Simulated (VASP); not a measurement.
# Hf2Zr2SiC3: accuracy against cost in the plane-wave cutoff and number of MPI ranks, part 2 of 4

How sensitive are energy, pressure and forces of Hf2Zr2SiC3 to the plane-wave cutoff and number of MPI ranks? The series runs use LDA, on a cell relaxed with PBE. The cell is invented: it takes the structure of a Materials Project entry for HfZrC2 (space group 123 there), with some of its atoms replaced by other elements, volume scaled by an estimate. It may not be a known or stable phase.

VASP 6.6.1, plane waves and PAW; the level of theory is named at each step.

So far. Step 2 (Relaxation of the start cell): It ends with a largest force of 0.004 eV/Å and a pressure of 0.02 GPa. The relaxed cell has a = 4.896, c = 9.629 Å (conventional setting).

### Step 3. Second relaxation

Level of this step: PBE; plane waves and PAW (Hf_pv, Zr_sv, Si, C); invented cell (VASP).

A relaxation keeps the plane waves of the cell it began with, so it is repeated from the new cell, on a basis made for it.

Contents of INCAR:

```
SYSTEM = Hf2Zr2SiC3
PREC = Accurate
ENCUT = 520
EDIFF = 1E-06
NELM = 100
ISMEAR = -1
SIGMA = 0.05
LREAL = .FALSE.
ALGO = Normal
GGA = PE
LORBIT = 11
LWAVE = .FALSE.
LCHARG = .FALSE.
KPAR = 8
IBRION = 2
NSW = 60
ISIF = 3
EDIFFG = -0.01
```

Contents of POSCAR:

```
Hf2Zr2SiC3
1.0
   -2.4477608928      2.4477608928      4.8145953800
    2.4477608928     -2.4477608928      4.8145953800
    2.4477608928      2.4477608928     -4.8145953800
Hf Zr Si C
2 2 1 3
Direct
    0.0000000000      0.5000000000      0.5000000000
    0.5000000000      0.0000000000      0.5000000000
    0.7339239079      0.7339239079      0.0000000000
    0.2660760921      0.2660760921      0.0000000000
    0.0000000000      0.0000000000      0.0000000000
    0.2500000000      0.7500000000      0.5000000000
    0.7500000000      0.2500000000      0.5000000000
    0.5000000000      0.5000000000      0.0000000000
```

Contents of KPOINTS:

```
Automatic mesh
0
Gamma
7 7 7
0 0 0
```

PAW data sets: Hf_pv, Zr_sv, Si and C (PBE family, release 64).

Command:

```console
mpirun -np 8 vasp_std
```

The program printed:

```text
[banner, memory and clock lines left out]
running    8 mpi-ranks, on    1 nodes
 distrk:  each k-point on    1 cores,    8 groups
 distr:  one band on    1 cores,    1 groups

 POSCAR found type information on POSCAR HfZrSiC
 POSCAR found :  4 types and       8 ions
 [... a notice as in an earlier step ...]

 LDA part: xc-table for (Slater+PW92), standard interpolation
 POSCAR, INCAR and KPOINTS ok, starting setup
 FFT: planning ... GRIDC
 FFT: planning ... GRID_SOFT
 FFT: planning ... GRID
 WAVECAR not read
 entering main loop
       N       E                     dE             d eps       ncg     rms          rms(c)
DAV:   1     0.419981684785E+03    0.41998E+03   -0.32013E+04  2880   0.162E+03
DAV:   2    -0.467801202310E+02   -0.46676E+03   -0.45700E+03  3400   0.424E+02
DAV:   3    -0.828680113745E+02   -0.36088E+02   -0.35342E+02  4508   0.881E+01
DAV:   4    -0.849001078081E+02   -0.20321E+01   -0.20283E+01  4168   0.182E+01
DAV:   5    -0.850134841454E+02   -0.11338E+00   -0.11336E+00  4084   0.310E+00    0.791E+01
DAV:   6    -0.750703682605E+02    0.99431E+01   -0.78246E+01  3308   0.296E+01    0.487E+01
DAV:   7    -0.746475786214E+02    0.42279E+00   -0.85795E+00  3996   0.112E+01    0.285E+01
DAV:   8    -0.745787779659E+02    0.68801E-01   -0.14342E+00  3816   0.530E+00    0.339E+00
DAV:   9    -0.745403387527E+02    0.38439E-01   -0.31148E-01  3784   0.238E+00    0.300E+00
DAV:  10    -0.745395364886E+02    0.80226E-03   -0.29007E-02  3752   0.932E-01    0.469E-01
DAV:  11    -0.745388805210E+02    0.65597E-03   -0.73043E-03  3604   0.329E-01    0.217E-01
DAV:  12    -0.745388283489E+02    0.52172E-04   -0.12332E-03  4012   0.164E-01    0.229E-01
DAV:  13    -0.745387952432E+02    0.33106E-04   -0.22247E-04  3708   0.758E-02    0.958E-02
DAV:  14    -0.745387969628E+02   -0.17195E-05   -0.26284E-05  3776   0.274E-02    0.212E-02
DAV:  15    -0.745387949470E+02    0.20158E-05   -0.71403E-06  3420   0.115E-02    0.442E-03
DAV:  16    -0.745387947937E+02    0.15326E-06   -0.54943E-07  1876   0.366E-03
   1 F= -.74538795E+02 E0= -.74534397E+02  d E =-.745388E+02
 curvature:   0.00 expect dE= 0.000E+00 dE for cont linesearch  0.000E+00
 trial: gam= 0.00000 g(F)=  0.163E-05 g(S)=  0.266E-04 ort = 0.000E+00 (trialstep = 0.100E+01)
 search vector abs. value=  0.283E-04
 reached required accuracy - stopping structural energy minimisation
```

Elapsed: 78 s, on 8 MPI ranks of AMD EPYC 7R43, shared host; peak memory 3.3 GiB; 10 min of CPU time.

From OUTCAR (step 3):

```text
  LATTYP: Found a body centered tetragonal cell.
 ALAT       =     4.8955217856
 C/A-ratio  =     1.9669385985

The static configuration has the point symmetry D_4h.

 Found     40 irreducible k-points:

   ENCUT  =  520.0 eV  38.22 Ry    6.18 a.u.  11.03 11.03 11.03*2*pi/ulx,y,z

   NELECT =      60.0000    total number of electrons

 E-fermi :   7.6553

 k-point     1 :       0.0000    0.0000    0.0000
  band No.  band energies     occupation
    ...
     24       5.0843      2.00000
     25       5.3495      2.00000
     26       5.7085      2.00000
     27       7.5678      1.70408
     28       7.5678      1.70408
     29       8.4514      0.00000
     30       8.4514      0.00000
     31       8.6202      0.00000
     32       9.0869      0.00000
     33       9.0869      0.00000
    ...

 k-point     2 :       0.1429    0.0000   -0.0000
  band No.  band energies     occupation
    ...
     25       5.4731      2.00000
     26       5.5493      2.00000
     27       6.9791      2.00000
     28       7.4627      1.95844
     29       7.6994      0.58604
     30       8.0430      0.00086
     31       8.0896      0.00034
     32       8.5895      0.00000
     33       9.2376      0.00000
     34       9.6947      0.00000
    ...

  Total       -0.0122026     -0.0122026      0.0641950      0.0000000      0.0000000      0.0000000
  in kB       -0.1694362     -0.1694362      0.8913613      0.0000000      0.0000000      0.0000000
  external PRESSURE =       0.1841630 kB  Pullay stress =       0.0000000 kB

 POSITION                                       TOTAL-FORCE (eV/Angst)
 -----------------------------------------------------------------------------------
      2.44776      0.00000      0.00000        -0.000000     -0.000000     -0.000000
      0.00000      2.44776      0.00000        -0.000000     -0.000000     -0.000000
      0.00000      0.00000      7.06709        -0.000000     -0.000000      0.004107
      0.00000      0.00000      2.56210         0.000000      0.000000     -0.004107
      0.00000      0.00000      0.00000        -0.000000     -0.000000     -0.000000
      2.44776      0.00000      2.40730        -0.000000     -0.000000     -0.000000
      0.00000      2.44776      2.40730        -0.000000     -0.000000     -0.000000
      0.00000      0.00000      4.81460        -0.000000     -0.000000     -0.000000
 -----------------------------------------------------------------------------------
    total drift:                                0.000000      0.000000     -0.000000

  FREE ENERGIE OF THE ION-ELECTRON SYSTEM (eV)
  ---------------------------------------------------
  free  energy   TOTEN  =       -74.5387947937 eV

  energy  without entropy=      -74.5299985366  energy(sigma->0) =      -74.53439667

 total charge
# of ion       s       p       d       tot
------------------------------------------
    1        0.306   6.531   1.711   8.548
    2        0.306   6.531   1.711   8.548
    3        2.167   6.020   1.587   9.774
    4        2.167   6.020   1.587   9.774
    5        0.837   1.136   0.000   1.974
    6        0.872   1.413   0.000   2.284
    7        0.872   1.413   0.000   2.284
    8        0.874   1.459   0.000   2.333
--------------------------------------------------
tot          8.400  30.523   6.596  45.518

[... 5 parts as in an earlier step ...]

[... 7 further parts left out ...]
```

CONTCAR:

```
Hf2Zr2SiC3
   1.00000000000000
    -2.4477608927999999    2.4477608927999999    4.8145953800000001
     2.4477608927999999   -2.4477608927999999    4.8145953800000001
     2.4477608927999999    2.4477608927999999   -4.8145953800000001
  Hf              Zr              Si              C
     2     2     1     3
Direct
     0.0000000000000000    0.5000000000000000    0.5000000000000000
     0.5000000000000000    0.0000000000000000    0.5000000000000000
     0.7339239078999995    0.7339239078999995    0.0000000000000000
     0.2660760921000005    0.2660760921000005    0.0000000000000000
     0.0000000000000000    0.0000000000000000    0.0000000000000000
     0.2500000000000000    0.7500000000000000    0.5000000000000000
     0.7500000000000000    0.2500000000000000    0.5000000000000000
     0.5000000000000000    0.5000000000000000    0.0000000000000000
```

Little changed from the start: no atom moved by 0.005 Å and no cell edge by 0.1 %.

Numbers from this step:

- free energy (TOTEN): -74.5388 eV
- energy at zero smearing: -74.5344 eV
- pressure: 0.01842 GPa
- SCF cycles over all ionic steps: 16

It ends with a largest force of 0.004 eV/Å and a pressure of 0.02 GPa. The volume moved by under 0.01 %: the run met its threshold at the first step.

### Step 4. Plane-wave cutoff: ENCUT = 240

This step: LDA; plane waves and PAW (Hf_pv, Zr_sv, Si, C); invented cell (VASP 6.6.1).

The basis grows with ENCUT, and energy and stress both move with it. LDA, the lowest rung, knows the local density alone.

Contents of INCAR:

```
SYSTEM = Hf2Zr2SiC3
PREC = Accurate
ENCUT = 240
EDIFF = 1E-06
NELM = 100
ISMEAR = -1
SIGMA = 0.05
LREAL = .FALSE.
ALGO = Normal
GGA = CA
LORBIT = 11
LWAVE = .FALSE.
LCHARG = .FALSE.
KPAR = 8
ISIF = 2
```

POSCAR is that of step 3.

KPOINTS is that of step 3.

Command:

```console
mpirun -np 8 vasp_std
```

The program printed:

```text
[banner, memory and clock lines left out]
running    8 mpi-ranks, on    1 nodes
 distrk:  each k-point on    1 cores,    8 groups
 distr:  one band on    1 cores,    1 groups

 POSCAR found type information on POSCAR HfZrSiC
 POSCAR found :  4 types and       8 ions
 [... a notice as in an earlier step ...]

|                                                                             |
|               ----> ADVICE to this user running VASP <----                  |
|                                                                             |
|     You enforced a specific xc type in the INCAR file but a different       |
|     [... a line on the potential file left out ...]
|     I HOPE YOU KNOW WHAT YOU ARE DOING!                                     |
|                                                                             |

 LDA part: xc-table for (Slater(with rela. corr.)+CA(PZ))
 , standard interpolation
 POSCAR, INCAR and KPOINTS ok, starting setup
 FFT: planning ... GRIDC
 FFT: planning ... GRID_SOFT
 FFT: planning ... GRID
 WAVECAR not read
 entering main loop
       N       E                     dE             d eps       ncg     rms          rms(c)
DAV:   1     0.250459357462E+03    0.25046E+03   -0.21188E+04  2936   0.918E+02
DAV:   2    -0.657647227190E+02   -0.31622E+03   -0.30912E+03  3492   0.299E+02
DAV:   3    -0.889139759412E+02   -0.23149E+02   -0.22819E+02  4912   0.618E+01
DAV:   4    -0.900342478063E+02   -0.11203E+01   -0.11189E+01  3916   0.119E+01
DAV:   5    -0.900783177010E+02   -0.44070E-01   -0.44065E-01  4268   0.187E+00    0.798E+01
DAV:   6    -0.818785151379E+02    0.81998E+01   -0.53976E+01  3324   0.249E+01    0.482E+01
DAV:   7    -0.814795379063E+02    0.39898E+00   -0.61736E+00  3860   0.936E+00    0.235E+01
DAV:   8    -0.813675605903E+02    0.11198E+00   -0.12296E+00  3924   0.425E+00    0.251E+00
DAV:   9    -0.813457921594E+02    0.21768E-01   -0.16396E-01  3680   0.181E+00    0.246E+00
DAV:  10    -0.813447940855E+02    0.99807E-03   -0.17104E-02  3892   0.682E-01    0.356E-01
DAV:  11    -0.813443131117E+02    0.48097E-03   -0.35162E-03  3664   0.227E-01    0.192E-01
DAV:  12    -0.813442641122E+02    0.48999E-04   -0.63068E-04  4400   0.107E-01    0.176E-01
DAV:  13    -0.813442529607E+02    0.11151E-04   -0.13577E-04  4140   0.547E-02    0.764E-02
DAV:  14    -0.813442504961E+02    0.24646E-05   -0.12407E-05  3764   0.151E-02    0.460E-03
DAV:  15    -0.813442502838E+02    0.21233E-06   -0.23596E-06  2616   0.670E-03
   1 F= -.81344250E+02 E0= -.81339306E+02  d E =-.988886E-02
```

Run time: 26 s. Hardware: 8 MPI ranks; peak memory 1.3 GiB; 3.3 min of CPU time.

OUTCAR, selected parts (step 4):

```text
The static configuration has the point symmetry D_4h.

 Found     40 irreducible k-points:

   dimension x,y,z NGX =    30 NGY =   30 NGZ =   30
   dimension x,y,z NGXF=    60 NGYF=   60 NGZF=   60

   ENCUT  =  240.0 eV  17.64 Ry    4.20 a.u.   7.49  7.49  7.49*2*pi/ulx,y,z

   NELECT =      60.0000    total number of electrons

 E-fermi :   7.4181

 k-point     1 :       0.0000    0.0000    0.0000
  band No.  band energies     occupation
    ...
     24       4.8358      2.00000
     25       5.1660      2.00000
     26       5.4201      2.00000
     27       7.3531      1.57191
     28       7.3531      1.57191
     29       8.1359      0.00000
     30       8.1359      0.00000
     31       8.3071      0.00000
     32       8.9039      0.00000
     33       8.9039      0.00000
    ...

 k-point     2 :       0.1429    0.0000   -0.0000
  band No.  band energies     occupation
    ...
     25       5.2497      2.00000
     26       5.2767      2.00000
     27       6.7788      1.99999
     28       7.2333      1.95156
     29       7.4532      0.66320
     30       7.7878      0.00123
     31       7.8416      0.00042
     32       8.2962      0.00000
     33       8.9694      0.00000
     34       9.4740      0.00000
    ...

  Total      -13.6780113    -13.6780113    -13.9777443      0.0000000     -0.0000000      0.0000000
  in kB     -189.9222168   -189.9222168   -194.0840759      0.0000000     -0.0000000      0.0000000
  external PRESSURE =    -191.3095032 kB  Pullay stress =       0.0000000 kB

  energy-cutoff  :      240.00
  volume of cell :      115.39
      direct lattice vectors                 reciprocal lattice vectors
    -2.447760893  2.447760893  4.814595380     0.000000000  0.204268318  0.103850887
     2.447760893 -2.447760893  4.814595380     0.204268318  0.000000000  0.103850887
     2.447760893  2.447760893 -4.814595380     0.204268318  0.204268318  0.000000000

 POSITION                                       TOTAL-FORCE (eV/Angst)
 -----------------------------------------------------------------------------------
      2.44776      0.00000      0.00000        -0.000000     -0.000000      0.000000
      0.00000      2.44776      0.00000        -0.000000     -0.000000      0.000000
      0.00000      0.00000      7.06709         0.000000      0.000000     -0.079414
      0.00000      0.00000      2.56210         0.000000      0.000000      0.079414
      0.00000      0.00000      0.00000        -0.000000     -0.000000      0.000000
      2.44776      0.00000      2.40730        -0.000000     -0.000000     -0.000000
      0.00000      2.44776      2.40730        -0.000000     -0.000000     -0.000000
      0.00000      0.00000      4.81460        -0.000000     -0.000000      0.000000
 -----------------------------------------------------------------------------------
    total drift:                                0.000000      0.000000     -0.000000

  FREE ENERGIE OF THE ION-ELECTRON SYSTEM (eV)
  ---------------------------------------------------
  free  energy   TOTEN  =       -81.3442502838 eV

  energy  without entropy=      -81.3343614229  energy(sigma->0) =      -81.33930585

 total charge
# of ion       s       p       d       tot
------------------------------------------
    1        0.304   6.524   1.770   8.598
    2        0.304   6.524   1.770   8.598
    3        2.166   6.011   1.617   9.794
    4        2.166   6.011   1.617   9.794
    5        0.840   1.140   0.000   1.979
    6        0.832   1.411   0.000   2.242
    7        0.832   1.411   0.000   2.242
    8        0.835   1.458   0.000   2.293
--------------------------------------------------
tot          8.277  30.490   6.773  45.540

[... 5 parts as in an earlier step ...]

[... 5 further parts left out ...]
```

The PAW data sets were made with PBE, though LDA sets exist; this is a small mismatch.

This step gave:

| Item | Value |
| --- | --- |
| SCF cycles | 15 |
| free energy (TOTEN) | -81.3443 eV |
| energy at zero smearing | -81.3393 eV |
| Fermi energy | 7.418 eV |
| pressure | -19.13 GPa |

The series starts at -10.1674 eV an atom and -19.13 GPa, after 15 cycles in 26 s.

### Step 5. Plane-wave cutoff: ENCUT = 300

INCAR: that of step 4 with these lines changed.

```diff
@@ -2,3 +2,3 @@
 PREC = Accurate
-ENCUT = 240
+ENCUT = 300
 EDIFF = 1E-06
```

POSCAR is that of step 4.

KPOINTS is that of step 4.

Command:

```console
mpirun -np 8 vasp_std
```

The program printed:

```text
[banner, memory and clock lines left out]
running    8 mpi-ranks, on    1 nodes
[...]
[... a notice as in an earlier step ...]

 [... a notice as in an earlier step ...]

 LDA part: xc-table for (Slater(with rela. corr.)+CA(PZ))
 , standard interpolation
 POSCAR, INCAR and KPOINTS ok, starting setup
[...]
entering main loop
       N       E                     dE             d eps       ncg     rms          rms(c)
DAV:   1     0.294620367969E+03    0.29462E+03   -0.23872E+04  2888   0.107E+03
DAV:   2    -0.643336149600E+02   -0.35895E+03   -0.35099E+03  3552   0.332E+02
DAV:   3    -0.897065436783E+02   -0.25373E+02   -0.25058E+02  4760   0.684E+01
DAV:   4    -0.910150754953E+02   -0.13085E+01   -0.13070E+01  4000   0.134E+01
[...]
DAV:  13    -0.813463985102E+02    0.15780E-04   -0.17665E-04  4312   0.635E-02    0.835E-02
DAV:  14    -0.813463955349E+02    0.29753E-05   -0.21517E-05  4424   0.210E-02    0.191E-02
DAV:  15    -0.813463949560E+02    0.57888E-06   -0.46929E-06  3256   0.971E-03
   1 F= -.81346395E+02 E0= -.81341550E+02  d E =-.968967E-02
```

Wall time 41 s (8 MPI ranks); peak memory 1.7 GiB; 5.4 min of CPU time.

Parts of OUTCAR (step 5):

```text
  Total       -9.6148454     -9.6148454     -9.6598884      0.0000000      0.0000000      0.0000000
  in kB     -133.5042585   -133.5042585   -134.1296899      0.0000000      0.0000000      0.0000000
  external PRESSURE =    -133.7127356 kB  Pullay stress =       0.0000000 kB

 POSITION                                       TOTAL-FORCE (eV/Angst)
 -----------------------------------------------------------------------------------
      2.44776      0.00000      0.00000         0.000000      0.000000      0.000000
      0.00000      2.44776      0.00000         0.000000      0.000000      0.000000
      0.00000      0.00000      7.06709        -0.000000     -0.000000     -0.094011
      0.00000      0.00000      2.56210        -0.000000     -0.000000      0.094011
      0.00000      0.00000      0.00000         0.000000      0.000000      0.000000
      2.44776      0.00000      2.40730         0.000000      0.000000      0.000000
      0.00000      2.44776      2.40730         0.000000      0.000000      0.000000
      0.00000      0.00000      4.81460         0.000000      0.000000      0.000000
 -----------------------------------------------------------------------------------
    total drift:                                0.000000      0.000000     -0.000000

  FREE ENERGIE OF THE ION-ELECTRON SYSTEM (eV)
  ---------------------------------------------------
  free  energy   TOTEN  =       -81.3463949560 eV

  energy  without entropy=      -81.3367052867  energy(sigma->0) =      -81.34155012

[... 1 part as in an earlier step ...]

[... 2 further parts left out ...]
[key lines of the parts left out:]
E-fermi :   7.3859
```

Against the run before the energy moves by -0.28 meV an atom and the pressure by +5.76 GPa, after 15 cycles in 41 s.

(Continued in part 3 of 4.)

[Lines on the potential files, build, host, timing and source positions are cut from VASP's logs without a mark.]

[Logs are printed without paths, hosts, clocks, repeated set-up lines and the standing remarks that a program may print on its own settings, such as how far it seeks lower states.]

[Hosts, paths, dates, database ids (printed as entryN), source tags and the programs' standing remarks are cut or masked in the printed files.]

[A measured line is paired with the nearest computed mode of its activity, which favours agreement.]

[In band tables of VASP the shares of atoms and orbitals are scaled to a sum of 1 inside the atoms' spheres.]
